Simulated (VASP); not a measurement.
# SrMg2Bi2 (P-3m1) in VASP: further runs

The runs below take SrMg2Bi2 through single point, with r2SCAN.

All numbers are computed with VASP 6.6.1; they aren't measurements. Logs are shortened: lines on timing, memory, paths and dates and some standing lists are left out, and cuts for length are marked.

## Step 1: The cell of the first run

Symmetry: P-3m1, No. 164, trigonal system. The conventional cell has a = 4.797 Å, b = 4.797 Å, c = 7.929 Å, α = 90.00°, β = 90.00°, γ = 120.00°. Within 4.5 Å of Sr (site symmetry -3m) lie 6 Bi at 3.42 Å and 6 Mg at 4.06 Å. Mg (site symmetry 3m) has 4 Bi at 2.93 to 2.95 Å and 3 Mg at 3.41 Å within 3.9 Å. Bi (site symmetry 3m) has 4 Mg at 2.93 to 2.95 Å and 3 Sr at 3.42 Å within 3.9 Å.

## Step 2: Single point, r2SCAN

Input file POSCAR:

```
SrMg2Bi2
1.0
    4.7972978421      0.0000000000      0.0000000000
   -2.3986494177      4.1545816508      0.0000000000
    0.0000000000      0.0000000000      7.9293099561
Sr Mg Bi
1 2 2
Direct
    0.0000000000      0.0000000000      0.0000000000
    0.6666666667      0.3333333333      0.3750440000
    0.3333333333      0.6666666667      0.6249560000
    0.6666666667      0.3333333333      0.7467350000
    0.3333333333      0.6666666667      0.2532650000
```

Input file INCAR.step1:

```
PREC = Accurate
ENCUT = 520
ISMEAR = -1
SIGMA = 0.1
LREAL = F
LASPH = T
NELM = 100
NBANDS = 30
GGA = PE
ALGO = Normal
EDIFF = 1E-4
LWAVE = T
LCHARG = F
```

Input file INCAR.step2:

```
PREC = Accurate
ENCUT = 520
EDIFF = 1E-7
ISMEAR = -1
SIGMA = 0.1
LREAL = F
LASPH = T
NELM = 100
ALGO = Normal
ISIF = 2
LWAVE = F
LCHARG = T
METAGGA = R2SCAN
LMIXTAU = T
LELF = T
LVHAR = T
NBANDS = 30
ISTART = 1
```

Input file KPOINTS:

```
regular mesh
0
Gamma
  6 6 3
```

Potentials or basis: VASP PAW PBE potentials, release 64 (Sr_sv, Mg, Bi_d).

Started as:

```bash
cat potpaw_PBE.64/Sr_sv/POTCAR potpaw_PBE.64/Mg/POTCAR potpaw_PBE.64/Bi_d/POTCAR > POTCAR
cp INCAR.step1 INCAR
mpirun -np 1 vasp_std > vasp.out
cp INCAR.step2 INCAR
mpirun -np 1 vasp_std > vasp.out
```

OUTCAR:

```text
PREC = Accurate
   ENCUT = 520
   EDIFF = 1E-7
   ISMEAR = -1
   LREAL = F
   LASPH = T
   NELM = 100
   ISIF = 2
   METAGGA = R2SCAN
   ISTART = 1

 ion  position               nearest neighbor table
   1  0.000  0.000  0.000-   4 3.42   5 3.42   4 3.42   5 3.42   4 3.42   5 3.42   3 4.06   2 4.06
                             2 4.06   3 4.06   2 4.06   3 4.06
   2  0.667  0.333  0.375-   5 2.93   5 2.93   5 2.93   4 2.95   3 3.41   3 3.41   3 3.41   1 4.06
                             1 4.06   1 4.06
   3  0.333  0.667  0.625-   4 2.93   4 2.93   4 2.93   5 2.95   2 3.41   2 3.41   2 3.41   1 4.06
                             1 4.06   1 4.06
   4  0.667  0.333  0.747-   3 2.93   3 2.93   3 2.93   2 2.95   1 3.42   1 3.42   1 3.42
   5  0.333  0.667  0.253-   2 2.93   2 2.93   2 2.93   3 2.95   1 3.42   1 3.42   1 3.42

  LATTYP: Found a hexagonal cell.
 ALAT       =     4.7972978421
 C/A-ratio  =     1.6528700567

  Lattice vectors:

 A1 = (   4.7972978421,   0.0000000000,   0.0000000000)
 A2 = (  -2.3986494177,   4.1545816508,   0.0000000000)
 A3 = (   0.0000000000,   0.0000000000,   7.9293099561)

Analysis of symmetry for initial positions (statically):
=====================================================================
 Subroutine PRICEL returns:
 Original cell was already a primitive cell.

 Routine SETGRP: Setting up the symmetry group for a
 hexagonal supercell.

 Subroutine GETGRP returns: Found 12 space group operations
 (whereof 12 operations were pure point group operations)
 out of a pool of 24 trial point group operations.

The static configuration has the point symmetry D_3d.

Analysis of symmetry for dynamics (positions and initial velocities):
=====================================================================
 Subroutine PRICEL returns:
 Original cell was already a primitive cell.

 Routine SETGRP: Setting up the symmetry group for a
 hexagonal supercell.

 Subroutine GETGRP returns: Found 12 space group operations
 (whereof 12 operations were pure point group operations)
 out of a pool of 24 trial point group operations.

The dynamic configuration has the point symmetry D_3d.

 Subroutine INISYM returns: Found 12 space group operations
 (whereof 12 operations are pure point group operations),
 and found     1 'primitive' translations

----------------------------------------------------------------------------------------

                                     Primitive cell

  volume of cell :     158.0372

  direct lattice vectors                    reciprocal lattice vectors
     4.797297842  0.000000000  0.000000000     0.208450681  0.120349086  0.000000000
    -2.398649418  4.154581651  0.000000000     0.000000000  0.240698122  0.000000000
     0.000000000  0.000000000  7.929309956     0.000000000  0.000000000  0.126114379

  length of vectors
     4.797297842  4.797297961  7.929309956     0.240698128  0.240698122  0.126114379

  position of ions in fractional coordinates (direct lattice)
     0.000000000  0.000000000  0.000000000
     0.666666667  0.333333333  0.375044000
     0.333333333  0.666666667  0.624956000
     0.666666667  0.333333333  0.746735000
     0.333333333  0.666666667  0.253265000

  ion indices of the primitive-cell ions
   primitive index   ion index
                 1           1
                 2           2
                 3           3
                 4           4
                 5           5

----------------------------------------------------------------------------------------

 KPOINTS: regular mesh

Automatic generation of k-mesh.
 Grid dimensions read from file:
 generate k-points for:    6    6    3

 Generating k-lattice:

  Cartesian coordinates                     Fractional coordinates (reciprocal lattice)
     0.034741780  0.020058181  0.000000000     0.166666667  0.000000000  0.000000000
     0.000000000  0.040116354  0.000000000     0.000000000  0.166666667  0.000000000
     0.000000000  0.000000000  0.042038126     0.000000000  0.000000000  0.333333333

  Length of vectors
     0.040116355  0.040116354  0.042038126

  Shift w.r.t. Gamma in fractional coordinates (k-lattice)
     0.000000000  0.000000000  0.000000000

 Subroutine IBZKPT returns following result:
 ===========================================

 Found     17 irreducible k-points:

 Following reciprocal coordinates:
            Coordinates               Weight
  0.000000  0.000000  0.000000      1.000000
  0.166667  0.000000  0.000000      6.000000
  0.333333 -0.000000  0.000000      6.000000
  0.500000  0.000000  0.000000      3.000000
  0.166667  0.166667  0.000000      6.000000
  0.333333  0.166667  0.000000     12.000000
[... 9 lines left out ...]
 -0.166667  0.500000  0.333333     12.000000
  0.333333  0.333333  0.333333      4.000000
   k-points           NKPTS =     17   k-points in BZ     NKDIM =     17   number of bands    NBANDS=     30
   number of dos      NEDOS =    301   number of ions     NIONS =      5
   total plane-waves  NPLWV =  77760
   dimension x,y,z NGX =    36 NGY =   36 NGZ =   60
   dimension x,y,z NGXF=    72 NGYF=   72 NGZF=  120
   ions per type =               1   2   2
   NGX,Y,Z   is equivalent  to a cutoff of  12.48, 12.48, 12.58 a.u.
   NGXF,Y,Z  is equivalent  to a cutoff of  24.95, 24.95, 25.16 a.u.
 SYSTEM =  unknown system
   PREC   = accura    normal or accurate (medium, high low for compatibility)
   ISTART =      1    job   : 0-new  1-cont  2-samecut
   ICHARG =      0    charge: 1-file 2-atom 10-const
   ISPIN  =      1    spin polarized calculation?
   LNONCOLLINEAR =      F non collinear calculations
   LSORBIT =      F    spin-orbit coupling
   LASPH  =      T    aspherical Exc in radial PAW
   ENCUT  =  520.0 eV  38.22 Ry    6.18 a.u.   8.92  8.92 14.74*2*pi/ulx,y,z
   NELM   =    100;   NELMIN=  2; NELMDL=  0     # of ELM steps
   EDIFF  = 0.1E-06   stopping-criterion for ELM
   LREAL  =      F    real-space projection
   EDIFFG = 0.1E-05   stopping-criterion for IOM
   NSW    =      0    number of steps for IOM
   IBRION =     -1    ionic relax: 0-MD 1-quasi-New 2-CG
   NFREE  =      0    steps in history (QN), initial steepest desc. (CG)
   ISIF   =      2    stress and relaxation
   ISYM   =      2    0-nonsym 1-usesym 2-fastsym
   POTIM  = 0.5000    time-step for ionic-motion
   TEBEG  =    0.0;   TEEND  =   0.0 temperature during run
   PSTRESS=    0.0 pullay stress
   NELECT =      44.0000    total number of electrons
   NUPDOWN=      -1.0000    fix difference up-down
   EMIN   =  10.00;   EMAX   =-10.00  energy-range for DOS
   EFERMI =   0.00;   METHOD = LEGACY
   ISMEAR =    -1;   SIGMA  =   0.10  broadening in eV -4-tet -1-fermi 0-gaus
   EFERMI_NEDOS =   21; number of points for ismear=-14 and -15
   IALGO  =     38    algorithm
   IMIX   =      4    mixing-type and parameters
     AMIX     =   0.40;   BMIX     =  1.00
     AMIX_MAG =   1.60;   BMIX_MAG =  1.00
  volume/ion in A,a.u.               =      31.61       213.30
  Fermi-wavevector in a.u.,A,eV,Ry     =   1.068987  2.020093 15.547842  1.142734
  Thomas-Fermi vector in A             =   2.204653
   LORBIT       =      0    0 simple, 1 ext, 2 COOP (PROOUT), +10 PAW based schemes
   METAGGA = R2SCAN    functional components
   LHFCALC =     F    Hartree Fock is set to
   AEXX    =    0.0000 exact exchange contribution
   IVDW    =     0    specifies the selected vdW correction
   LEPSILON=     F    determine dielectric tensor
   LRPA    =     F    only Hartree local field effects (RPA)
 non-spin polarized calculation
  energy-cutoff  :      520.00
  volume of cell :      158.04
 maximum number of plane-waves:      4275
   NGX = 17   NGY = 17   NGZ = 29

 number of electron      43.9999986 magnetization

 Free energy of the ion-electron system (eV)
  ---------------------------------------------------
  ext. energy  EPLUGINS =         0.00000000
  ---------------------------------------------------
  free energy    TOTEN  =      -144.19528065 eV

  energy without entropy =     -144.19495995  energy(sigma->0) =     -144.19512030

 E-fermi :   4.3153     XC(G=0):  -9.2289

 val. band max:        3.7435638691   @ k =   0.0000   0.0000   0.0000
 cond. band min:       4.8927900829   @ k =   0.0000   0.0000   0.0000
 fundamental gap:      1.1492262138
 Fermi energy:         4.3153071786

 k-point     1 :       0.0000    0.0000    0.0000
  band No.  band energies     occupation
      1     -33.2997      2.00000
      2     -18.5360      2.00000
      3     -18.5360      2.00000
      4     -18.5344      2.00000
      5     -18.5344      2.00000
      6     -18.5198      2.00000
[... 22 lines left out ...]
     29       7.3458      0.00000
     30       8.0074      0.00000

 k-point     2 :       0.1667    0.0000    0.0000
  band No.  band energies     occupation
      1     -33.2992      2.00000
      2     -18.5369      2.00000
      3     -18.5363      2.00000
      4     -18.5339      2.00000
      5     -18.5322      2.00000
      6     -18.5187      2.00000
[... 22 lines left out ...]
     29       7.7030      0.00000
     30       8.2311      0.00000

 k-point     3 :       0.3333   -0.0000    0.0000
  band No.  band energies     occupation
      1     -33.2982      2.00000
      2     -18.5378      2.00000
      3     -18.5360      2.00000
      4     -18.5339      2.00000
      5     -18.5290      2.00000
      6     -18.5166      2.00000
[... 22 lines left out ...]
     29       8.6563      0.00000
     30       9.2449      0.00000

 k-point     4 :       0.5000    0.0000    0.0000
  band No.  band energies     occupation
      1     -33.2977      2.00000
      2     -18.5379      2.00000
      3     -18.5359      2.00000
      4     -18.5343      2.00000
      5     -18.5275      2.00000
      6     -18.5156      2.00000
[... 22 lines left out ...]
     29       8.6211      0.00000
     30       8.9910      0.00000

 k-point     5 :       0.1667    0.1667    0.0000
  band No.  band energies     occupation
      1     -33.2984      2.00000
      2     -18.5382      2.00000
      3     -18.5351      2.00000
      4     -18.5323      2.00000
      5     -18.5315      2.00000
      6     -18.5171      2.00000
[... 22 lines left out ...]
     29       8.4055      0.00000
     30       8.7260      0.00000
[... 295 lines left out ...]
     29       8.3283      0.00000
     30       8.6349      0.00000

 k-point    15 :       0.3333    0.1667    0.3333
  band No.  band energies     occupation
      1     -33.2977      2.00000
      2     -18.5385      2.00000
      3     -18.5349      2.00000
      4     -18.5322      2.00000
      5     -18.5298      2.00000
      6     -18.5154      2.00000
[... 22 lines left out ...]
     29       8.6450      0.00000
     30       9.0703      0.00000

 k-point    16 :      -0.1667    0.5000    0.3333
  band No.  band energies     occupation
      1     -33.2977      2.00000
      2     -18.5377      2.00000
      3     -18.5348      2.00000
      4     -18.5322      2.00000
      5     -18.5306      2.00000
      6     -18.5156      2.00000
[... 22 lines left out ...]
     29       8.6225      0.00000
     30       9.3545      0.00000

 k-point    17 :       0.3333    0.3333    0.3333
  band No.  band energies     occupation
      1     -33.2974      2.00000
      2     -18.5365      2.00000
      3     -18.5345      2.00000
      4     -18.5345      2.00000
      5     -18.5289      2.00000
      6     -18.5145      2.00000
[... 22 lines left out ...]
     29       8.9284      0.00000
     30       8.9284      0.00000

------------------------ aborting loop because EDIFF is reached ----------------------------------------

  FORCE on cell =-STRESS in cart. coord.  units (eV):
  Direction    XX          YY          ZZ          XY          YZ          ZX
  --------------------------------------------------------------------------------------
  -------------------------------------------------------------------------------------
  Total        0.3752500      0.3752500      0.5464719     -0.0000000      0.0000000      0.0000000
  in kB        3.8042750      3.8042748      5.5401185     -0.0000005      0.0000000      0.0000000
  external PRESSURE =       4.3828894 kB  Pullay stress =       0.0000000 kB

 VOLUME and BASIS-vectors are now :
 -----------------------------------------------------------------------------
  energy-cutoff  :      520.00
  volume of cell :      158.04
      direct lattice vectors                 reciprocal lattice vectors
     4.797297842  0.000000000  0.000000000     0.208450681  0.120349086  0.000000000
    -2.398649418  4.154581651  0.000000000     0.000000000  0.240698122  0.000000000
     0.000000000  0.000000000  7.929309956     0.000000000  0.000000000  0.126114379

 POSITION                                       TOTAL-FORCE (eV/Angst)
 -----------------------------------------------------------------------------------
      0.00000      0.00000      0.00000         0.000000      0.000000      0.000000
      2.39865      1.38486      2.97384        -0.000000      0.000000     -0.018063
     -0.00000      2.76972      4.95547         0.000000     -0.000000      0.018063
      2.39865      1.38486      5.92109         0.000000      0.000000     -0.040085
     -0.00000      2.76972      2.00822        -0.000000      0.000000      0.040085
 -----------------------------------------------------------------------------------
    total drift:                               -0.000000      0.000000     -0.000000

  FREE ENERGIE OF THE ION-ELECTRON SYSTEM (eV)
  ---------------------------------------------------
  free  energy   TOTEN  =      -144.1952806458 eV

  energy  without entropy=     -144.1949599456  energy(sigma->0) =     -144.19512030
```

Run time: 8.3 min. Hardware: 1 thread of Intel Xeon 8259CL, shared host; peak memory 0.35 GiB.

Results:

```
Free energy            : -144.1953 eV
Pressure               : 0.4 GPa
Largest force          : 0.040 eV/Å
Band gap on the k mesh : 1.15 eV
```

Forces in eV/Å, atoms in the order of the input:
```
Sr   0.000  0.000  0.000
Mg   0.000  0.000 -0.018
Mg   0.000  0.000  0.018
Bi   0.000  0.000 -0.040
Bi   0.000  0.000  0.040
```

Caveat: the PAW data sets were made with another functional, which shifts forces and pressure a little; spin-orbit coupling is left out, which moves the levels of the heavy elements.

(Part 1 of 2 ends here.)
